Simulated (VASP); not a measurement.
# SiTe2 in VASP: notebook

The runs below take SiTe2 through single point, with PBEsol.

All numbers are computed with VASP 6.6.1; they aren't measurements. Logs are shortened: lines on timing, memory, paths and dates and some standing lists are left out, and cuts for length are marked.

### 1 The cell of the first run

The structure is trigonal, space group P3m1 (No. 156). Conventional cell: a = 3.800 Å, b = 3.800 Å, c = 7.079 Å, α = 90.00°, β = 90.00°, γ = 120.00°. Si (site symmetry 3m) has 6 Te at 2.72 to 2.73 Å within 3.6 Å. Te (site symmetry 3m) has 3 Si at 2.73 Å within 3.6 Å. Within 3.6 Å of Te (site symmetry 3m) lie 3 Si at 2.72 Å.

### 2 Single point, PBEsol

Contents of INCAR:

```
SYSTEM = SiTe2
PREC = Accurate
ENCUT = 500
EDIFF = 1E-6
ISMEAR = 0
SIGMA = 0.01
LREAL = .False.
LASPH = .True.
NELM = 120
ALGO = Normal
ISIF = 2
LWAVE = .False.
LCHARG = .True.
GGA = PS
LELF = .True.
LVHAR = .True.
NBANDS = 15
GGA_COMPAT = .False.
```

Contents of KPOINTS:

```
Automatic mesh
0
Gamma
  3 3 2
  0 0 0
```

Contents of POSCAR:

```
SiTe2
1.0
    3.8004700000      0.0000000000      0.0000000000
   -1.9002350000      3.2913040000      0.0000000000
    0.0000000000      0.0000000000      7.0790860000
Si Te
1 2
Direct
    0.0000000000      0.0000000000      0.0000000000
    0.3333333333      0.6666666667      0.7705827765
    0.6666666667      0.3333333333      0.2265920000
```

Potentials or basis: VASP PAW PBE potentials, release 64 (Si, Te).

Run with:

```bash
> cat potpaw_PBE.64/Si/POTCAR potpaw_PBE.64/Te/POTCAR > POTCAR
> mpirun -np 1 vasp_std > vasp.out
```

OUTCAR:

```text
SYSTEM = SiTe2
   PREC = Accurate
   ENCUT = 500
   EDIFF = 1E-6
   ISMEAR = 0
   LREAL = .False.
   LASPH = .True.
   NELM = 120
   ISIF = 2
   GGA = PS

 ion  position               nearest neighbor table
   1  0.000  0.000  0.000-   3 2.72   3 2.72   3 2.72   2 2.73   2 2.73   2 2.73
   2  0.333  0.667  0.771-   1 2.73   1 2.73   1 2.73
   3  0.667  0.333  0.227-   1 2.72   1 2.72   1 2.72

  LATTYP: Found a hexagonal cell.
 ALAT       =     3.8004700000
 C/A-ratio  =     1.8626869835

  Lattice vectors:

 A1 = (   3.8004700000,   0.0000000000,   0.0000000000)
 A2 = (  -1.9002350000,   3.2913040000,   0.0000000000)
 A3 = (   0.0000000000,   0.0000000000,   7.0790860000)

Analysis of symmetry for initial positions (statically):
=====================================================================
 Subroutine PRICEL returns:
 Original cell was already a primitive cell.

 Routine SETGRP: Setting up the symmetry group for a
 hexagonal supercell.

 Subroutine GETGRP returns: Found  6 space group operations
 (whereof  6 operations were pure point group operations)
 out of a pool of 24 trial point group operations.

The static configuration has the point symmetry C_3v.

Analysis of symmetry for dynamics (positions and initial velocities):
=====================================================================
 Subroutine PRICEL returns:
 Original cell was already a primitive cell.

 Routine SETGRP: Setting up the symmetry group for a
 hexagonal supercell.

 Subroutine GETGRP returns: Found  6 space group operations
 (whereof  6 operations were pure point group operations)
 out of a pool of 24 trial point group operations.

The dynamic configuration has the point symmetry C_3v.

 Subroutine INISYM returns: Found  6 space group operations
 (whereof  6 operations are pure point group operations),
 and found     1 'primitive' translations

----------------------------------------------------------------------------------------

                                     Primitive cell

  volume of cell :      88.5488

  direct lattice vectors                    reciprocal lattice vectors
     3.800470000  0.000000000  0.000000000     0.263125350  0.151915472  0.000000000
    -1.900235000  3.291304000  0.000000000     0.000000000  0.303830944  0.000000000
     0.000000000  0.000000000  7.079086000     0.000000000  0.000000000  0.141261174

  length of vectors
     3.800470000  3.800470376  7.079086000     0.303830974  0.303830944  0.141261174

  position of ions in fractional coordinates (direct lattice)
     0.000000000  0.000000000  0.000000000
     0.333333333  0.666666667  0.770582776
     0.666666667  0.333333333  0.226592000

  ion indices of the primitive-cell ions
   primitive index   ion index
                 1           1
                 2           2
                 3           3

----------------------------------------------------------------------------------------

 KPOINTS: Automatic mesh

Automatic generation of k-mesh.
 Grid dimensions read from file:
 generate k-points for:    3    3    2

 Generating k-lattice:

  Cartesian coordinates                     Fractional coordinates (reciprocal lattice)
     0.087708450  0.050638491  0.000000000     0.333333333  0.000000000  0.000000000
     0.000000000  0.101276981  0.000000000     0.000000000  0.333333333  0.000000000
     0.000000000  0.000000000  0.070630587     0.000000000  0.000000000  0.500000000

  Length of vectors
     0.101276991  0.101276981  0.070630587

  Shift w.r.t. Gamma in fractional coordinates (k-lattice)
     0.000000000  0.000000000  0.000000000

 Subroutine IBZKPT returns following result:
 ===========================================

 Found      6 irreducible k-points:

 Following reciprocal coordinates:
            Coordinates               Weight
  0.000000  0.000000  0.000000      1.000000
  0.333333 -0.000000  0.000000      6.000000
  0.333333  0.333333  0.000000      2.000000
  0.000000  0.000000  0.500000      1.000000
  0.333333 -0.000000  0.500000      6.000000
  0.333333  0.333333  0.500000      2.000000
   k-points           NKPTS =      6   k-points in BZ     NKDIM =      6   number of bands    NBANDS=     15
   number of dos      NEDOS =    301   number of ions     NIONS =      3
   total plane-waves  NPLWV =  42336
   dimension x,y,z NGX =    28 NGY =   28 NGZ =   54
   dimension x,y,z NGXF=    56 NGYF=   56 NGZF=  108
   ions per type =               1   2
   NGX,Y,Z   is equivalent  to a cutoff of  12.25, 12.25, 12.68 a.u.
   NGXF,Y,Z  is equivalent  to a cutoff of  24.50, 24.50, 25.36 a.u.
 SYSTEM =  SiTe2
   PREC   = accura    normal or accurate (medium, high low for compatibility)
   ISTART =      0    job   : 0-new  1-cont  2-samecut
   ICHARG =      2    charge: 1-file 2-atom 10-const
   ISPIN  =      1    spin polarized calculation?
   LNONCOLLINEAR =      F non collinear calculations
   LSORBIT =      F    spin-orbit coupling
   LASPH  =      T    aspherical Exc in radial PAW
   ENCUT  =  500.0 eV  36.75 Ry    6.06 a.u.   6.93  6.93 12.91*2*pi/ulx,y,z
   NELM   =    120;   NELMIN=  2; NELMDL= -5     # of ELM steps
   EDIFF  = 0.1E-05   stopping-criterion for ELM
   LREAL  =      F    real-space projection
   EDIFFG = 0.1E-04   stopping-criterion for IOM
   NSW    =      0    number of steps for IOM
   IBRION =     -1    ionic relax: 0-MD 1-quasi-New 2-CG
   NFREE  =      0    steps in history (QN), initial steepest desc. (CG)
   ISIF   =      2    stress and relaxation
   ISYM   =      2    0-nonsym 1-usesym 2-fastsym
   POTIM  = 0.5000    time-step for ionic-motion
   TEBEG  =    0.0;   TEEND  =   0.0 temperature during run
   PSTRESS=    0.0 pullay stress
   NELECT =      16.0000    total number of electrons
   NUPDOWN=      -1.0000    fix difference up-down
   EMIN   =  10.00;   EMAX   =-10.00  energy-range for DOS
   EFERMI =   0.00;   METHOD = LEGACY
   ISMEAR =     0;   SIGMA  =   0.01  broadening in eV -4-tet -1-fermi 0-gaus
   EFERMI_NEDOS =   21; number of points for ismear=-14 and -15
   IALGO  =     38    algorithm
   IMIX   =      4    mixing-type and parameters
     AMIX     =   0.40;   BMIX     =  1.00
     AMIX_MAG =   1.60;   BMIX_MAG =  1.00
  volume/ion in A,a.u.               =      29.52       199.19
  Fermi-wavevector in a.u.,A,eV,Ry     =   0.925523  1.748985 11.654659  0.856593
  Thomas-Fermi vector in A             =   2.051387
   LORBIT       =      0    0 simple, 1 ext, 2 COOP (PROOUT), +10 PAW based schemes
   GGA     = PS    functional components
   LHFCALC =     F    Hartree Fock is set to
   AEXX    =    0.0000 exact exchange contribution
   IVDW    =     0    specifies the selected vdW correction
   LEPSILON=     F    determine dielectric tensor
   LRPA    =     F    only Hartree local field effects (RPA)
 non-spin polarized calculation
 Gauss-broadening in eV      SIGMA  =   0.01
  energy-cutoff  :      500.00
  volume of cell :       88.55
 maximum number of plane-waves:      2265
 NGX is ok and might be reduce to    28
   NGX = 13   NGY = 13   NGZ = 25

 number of electron      16.0000001 magnetization

 Free energy of the ion-electron system (eV)
  ---------------------------------------------------
  ext. energy  EPLUGINS =         0.00000000
  ---------------------------------------------------
  free energy    TOTEN  =       -11.82683644 eV

  energy without entropy =      -11.82583561  energy(sigma->0) =      -11.82633602

 E-fermi :   5.5197     XC(G=0):  -9.1153

 val. band max:        5.5133793149   @ k =   0.0000   0.0000   0.5000
 cond. band min:       5.5305223149   @ k =   0.3333  -0.0000   0.5000
 fundamental gap:      0.0171430000
 Fermi energy:         5.5196650578

 k-point     1 :       0.0000    0.0000    0.0000
  band No.  band energies     occupation
      1      -7.9041      2.00000
      2      -5.9403      2.00000
      3      -0.9370      2.00000
      4       4.5145      2.00000
      5       4.8868      2.00000
      6       4.8868      2.00000
      7       5.4583      2.00000
      8       5.4583      2.00000
      9       6.3534      0.00000
     10       8.5520      0.00000
     11       8.7734      0.00000
     12       8.7734      0.00000
     13      10.2640      0.00000
     14      12.1063      0.00000
     15      12.1063      0.00000

 k-point     2 :       0.3333   -0.0000    0.0000
  band No.  band energies     occupation
      1      -6.6289      2.00000
      2      -5.1923      2.00000
      3      -1.3889      2.00000
      4       0.8245      2.00000
      5       2.1267      2.00000
      6       3.0064      2.00000
      7       4.5195      2.00000
      8       5.3063      2.00000
      9       5.6537      0.00000
     10       8.6550      0.00000
     11       9.4595      0.00000
     12       9.6348      0.00000
     13      10.3598      0.00000
     14      12.6675      0.00000
     15      13.7491      0.00000

 k-point     3 :       0.3333    0.3333    0.0000
  band No.  band energies     occupation
      1      -5.0958      2.00000
      2      -5.0404      2.00000
      3      -2.6764      2.00000
      4       1.0998      2.00000
      5       1.1541      2.00000
      6       1.2660      2.00000
      7       3.7259      2.00000
      8       3.7365      2.00000
      9       5.7551      0.00000
     10      10.2960      0.00000
     11      10.3150      0.00000
     12      10.8040      0.00000
     13      12.5154      0.00000
     14      12.9306      0.00000
     15      12.9428      0.00000

 k-point     4 :       0.0000    0.0000    0.5000
  band No.  band energies     occupation
      1      -7.8377      2.00000
      2      -6.1268      2.00000
      3      -0.2335      2.00000
      4       2.8858      2.00000
      5       4.8685      2.00000
      6       4.8685      2.00000
      7       5.5134      1.62599
      8       5.5134      1.62596
      9       7.1677      0.00000
     10       8.3733      0.00000
     11       8.6366      0.00000
     12       8.6366      0.00000
     13      11.9722      0.00000
     14      11.9722      0.00000
     15      12.3995      0.00000

 k-point     5 :       0.3333   -0.0000    0.5000
  band No.  band energies     occupation
      1      -6.5671      2.00000
      2      -5.3158      2.00000
      3      -1.3487      2.00000
      4       0.8697      2.00000
      5       2.6651      2.00000
      6       3.0557      2.00000
      7       3.8565      2.00000
      8       5.1472      2.00000
      9       5.5305      0.12467
     10       8.8713      0.00000
     11       9.0581      0.00000
     12       9.9968      0.00000
     13      10.3964      0.00000
     14      13.0927      0.00000
     15      13.8049      0.00000

 k-point     6 :       0.3333    0.3333    0.5000
  band No.  band energies     occupation
      1      -5.0880      2.00000
      2      -5.0322      2.00000
      3      -2.6585      2.00000
      4       0.8566      2.00000
      5       0.9057      2.00000
      6       1.1270      2.00000
      7       4.4472      2.00000
      8       4.4553      2.00000
      9       6.4760      0.00000
     10       8.8149      0.00000
     11       8.8398      0.00000
     12       9.3421      0.00000
     13      12.5108      0.00000
     14      12.5215      0.00000
     15      13.1204      0.00000

------------------------ aborting loop because EDIFF is reached ----------------------------------------

  FORCE on cell =-STRESS in cart. coord.  units (eV):
  Direction    XX          YY          ZZ          XY          YZ          ZX
  --------------------------------------------------------------------------------------
  -------------------------------------------------------------------------------------
  Total        1.4645435      1.4645439     -2.5334735      0.0000000      0.0000000     -0.0000000
  in kB       26.4990534     26.4990603    -45.8399840      0.0000000      0.0000000     -0.0000000
  external PRESSURE =       2.3860432 kB  Pullay stress =       0.0000000 kB

 VOLUME and BASIS-vectors are now :
 -----------------------------------------------------------------------------
  energy-cutoff  :      500.00
  volume of cell :       88.55
      direct lattice vectors                 reciprocal lattice vectors
     3.800470000  0.000000000  0.000000000     0.263125350  0.151915472  0.000000000
    -1.900235000  3.291304000  0.000000000     0.000000000  0.303830944  0.000000000
     0.000000000  0.000000000  7.079086000     0.000000000  0.000000000  0.141261174

 POSITION                                       TOTAL-FORCE (eV/Angst)
 -----------------------------------------------------------------------------------
      0.00000      0.00000      0.00000         0.000000     -0.000000     -0.111804
     -0.00000      2.19420      5.45502        -0.000000     -0.000000      0.574816
      1.90024      1.09710      1.60406         0.000000      0.000000     -0.463012
 -----------------------------------------------------------------------------------
    total drift:                                0.000000     -0.000000      0.000018

  FREE ENERGIE OF THE ION-ELECTRON SYSTEM (eV)
  ---------------------------------------------------
  free  energy   TOTEN  =       -11.8268364386 eV

  energy  without entropy=      -11.8258356069  energy(sigma->0) =      -11.82633602
```

Run time: 13 s. Hardware: 1 thread of Intel Xeon Platinum 8488C (Sapphire Rapids), shared host; peak memory 0.19 GiB.

What came out:

| Quantity | Value |
| --- | --- |
| Free energy | -11.8268 eV |
| Pressure | 0.2 GPa |
| Largest force | 0.575 eV/Å |
| Band gap on the k mesh | 0.02 eV (least direct gap 0.35 eV) |

Forces in eV/Å, atoms in the order of the input:
```
Si   0.000  0.000 -0.112
Te   0.000  0.000  0.575
Te   0.000  0.000 -0.463
```

Levels at points of the mesh, in eV from the valence-band top:
```tsv
k point	band 4	band 5	band 6	band 7	band 8	band 9	band 10	band 11	band 12	band 13
(0.00, 0.00, 0.00)	-1.00	-0.63	-0.63	-0.06	-0.06	0.84	3.04	3.26	3.26	4.75
(0.00, 0.00, 0.50)	-2.63	-0.64	-0.64	0.00	0.00	1.65	2.86	3.12	3.12	6.46
```

Caveat: the k points lie up to 0.64 Å⁻¹ apart; the PAW data sets were made with another functional, which shifts forces and pressure a little; spin-orbit coupling is left out, which moves the levels of the heavy elements; this functional lacks dispersion, which binds the layers, so the pressure and a relaxed spacing across them are unreliable.

[end of part 1 of 3]
